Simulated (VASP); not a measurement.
**VASP inputs for SnF₄ (strained measured structure)**

INCAR

```
NBANDS = 29
LCHARG = .TRUE.
ENCUT = 520
LELF = .TRUE.
NSW = 0
SIGMA = 0.02
ISIF = 2
ISMEAR = -1
EDIFF = 1E-7
PREC = Accurate
LWAVE = .FALSE.
IBRION = -1
LREAL = .FALSE.
LASPH = .TRUE.
NELM = 120
GGA = PE
```

KPOINTS

```
KPOINTS created by Atomic Simulation Environment
0
Gamma
8 8 8
0 0 0
```

KPOINTS_OPT

```
special points
9
Reciprocal
0.0000000000 0.0000000000 0.0000000000 1
0.0000000000 0.0000000000 0.5000000000 1
0.2500000000 0.2500000000 0.2500000000 1
0.0000000000 0.5000000000 0.0000000000 1
0.5000000000 0.5000000000 -0.5000000000 1
0.3201216572 0.6798783428 -0.3201216572 1
-0.3201216572 0.3201216572 0.3201216572 1
-0.1402433144 0.1402433144 0.5000000000 1
0.5000000000 0.5000000000 -0.1402433144 1
```

POSCAR

```
Sn F
 1.0000000000000000
    -2.0311349794000000    2.0311349794000000    3.7914323401000001
     2.0311349794000000   -2.0311349794000000    3.7914323401000001
     2.0311349794000000    2.0311349794000000   -3.7914323401000001
 Sn  F
   1   4
Cartesian
 -0.0000000000000000  0.0000000000000000 -0.0000000000000000
 -0.0000000000000001  0.0000000000000001  1.8881212562324108
 -0.0000000000000001  0.0000000000000001  5.6947434239675907
  0.0000000000000000  2.0311349794000000  0.0000000000000000
  2.0311349794000000  0.0000000000000000  0.0000000000000000
```

VASP ran with the recommended PBE PAW datasets (42 valence electrons in the cell).

**Question.** Predict the results.

**Answer.** gap between bands v and c 3.45 eV; least direct gap 3.64 eV; pressure 8.9 GPa; largest force 0.57 eV/Å.

Band v is the last that the valence electrons fill when counted band by band, and c is the next. Levels in eV from the top of v:

```json
{"point": "Γ", "v−1": "-0.19", "v": "-0.19", "c": "3.45", "c+1": "12.19"}
{"point": "X", "v−1": "-0.23", "v": "0.00", "c": "7.90", "c+1": "8.91"}
{"point": "P", "v−1": "-0.09", "v": "-0.09", "c": "7.91", "c+1": "9.25"}
{"point": "N", "v−1": "-0.55", "v": "-0.46", "c": "6.15", "c+1": "9.63"}
{"point": "M", "v−1": "-0.14", "v": "-0.14", "c": "4.69", "c+1": "10.75"}
{"point": "S", "v−1": "-0.47", "v": "-0.18", "c": "5.84", "c+1": "10.36"}
{"point": "S_0", "v−1": "-0.47", "v": "-0.18", "c": "5.84", "c+1": "10.36"}
{"point": "R", "v−1": "-0.37", "v": "-0.03", "c": "6.82", "c+1": "10.03"}
```

Timing: the PBE single point behind this (5 atoms in its input) took 1.8 min of wall time on one MPI rank of Intel Xeon Platinum 8488C. The command was `mpirun -np 1 vasp_std`. The host was shared with other jobs, which can slow a run.
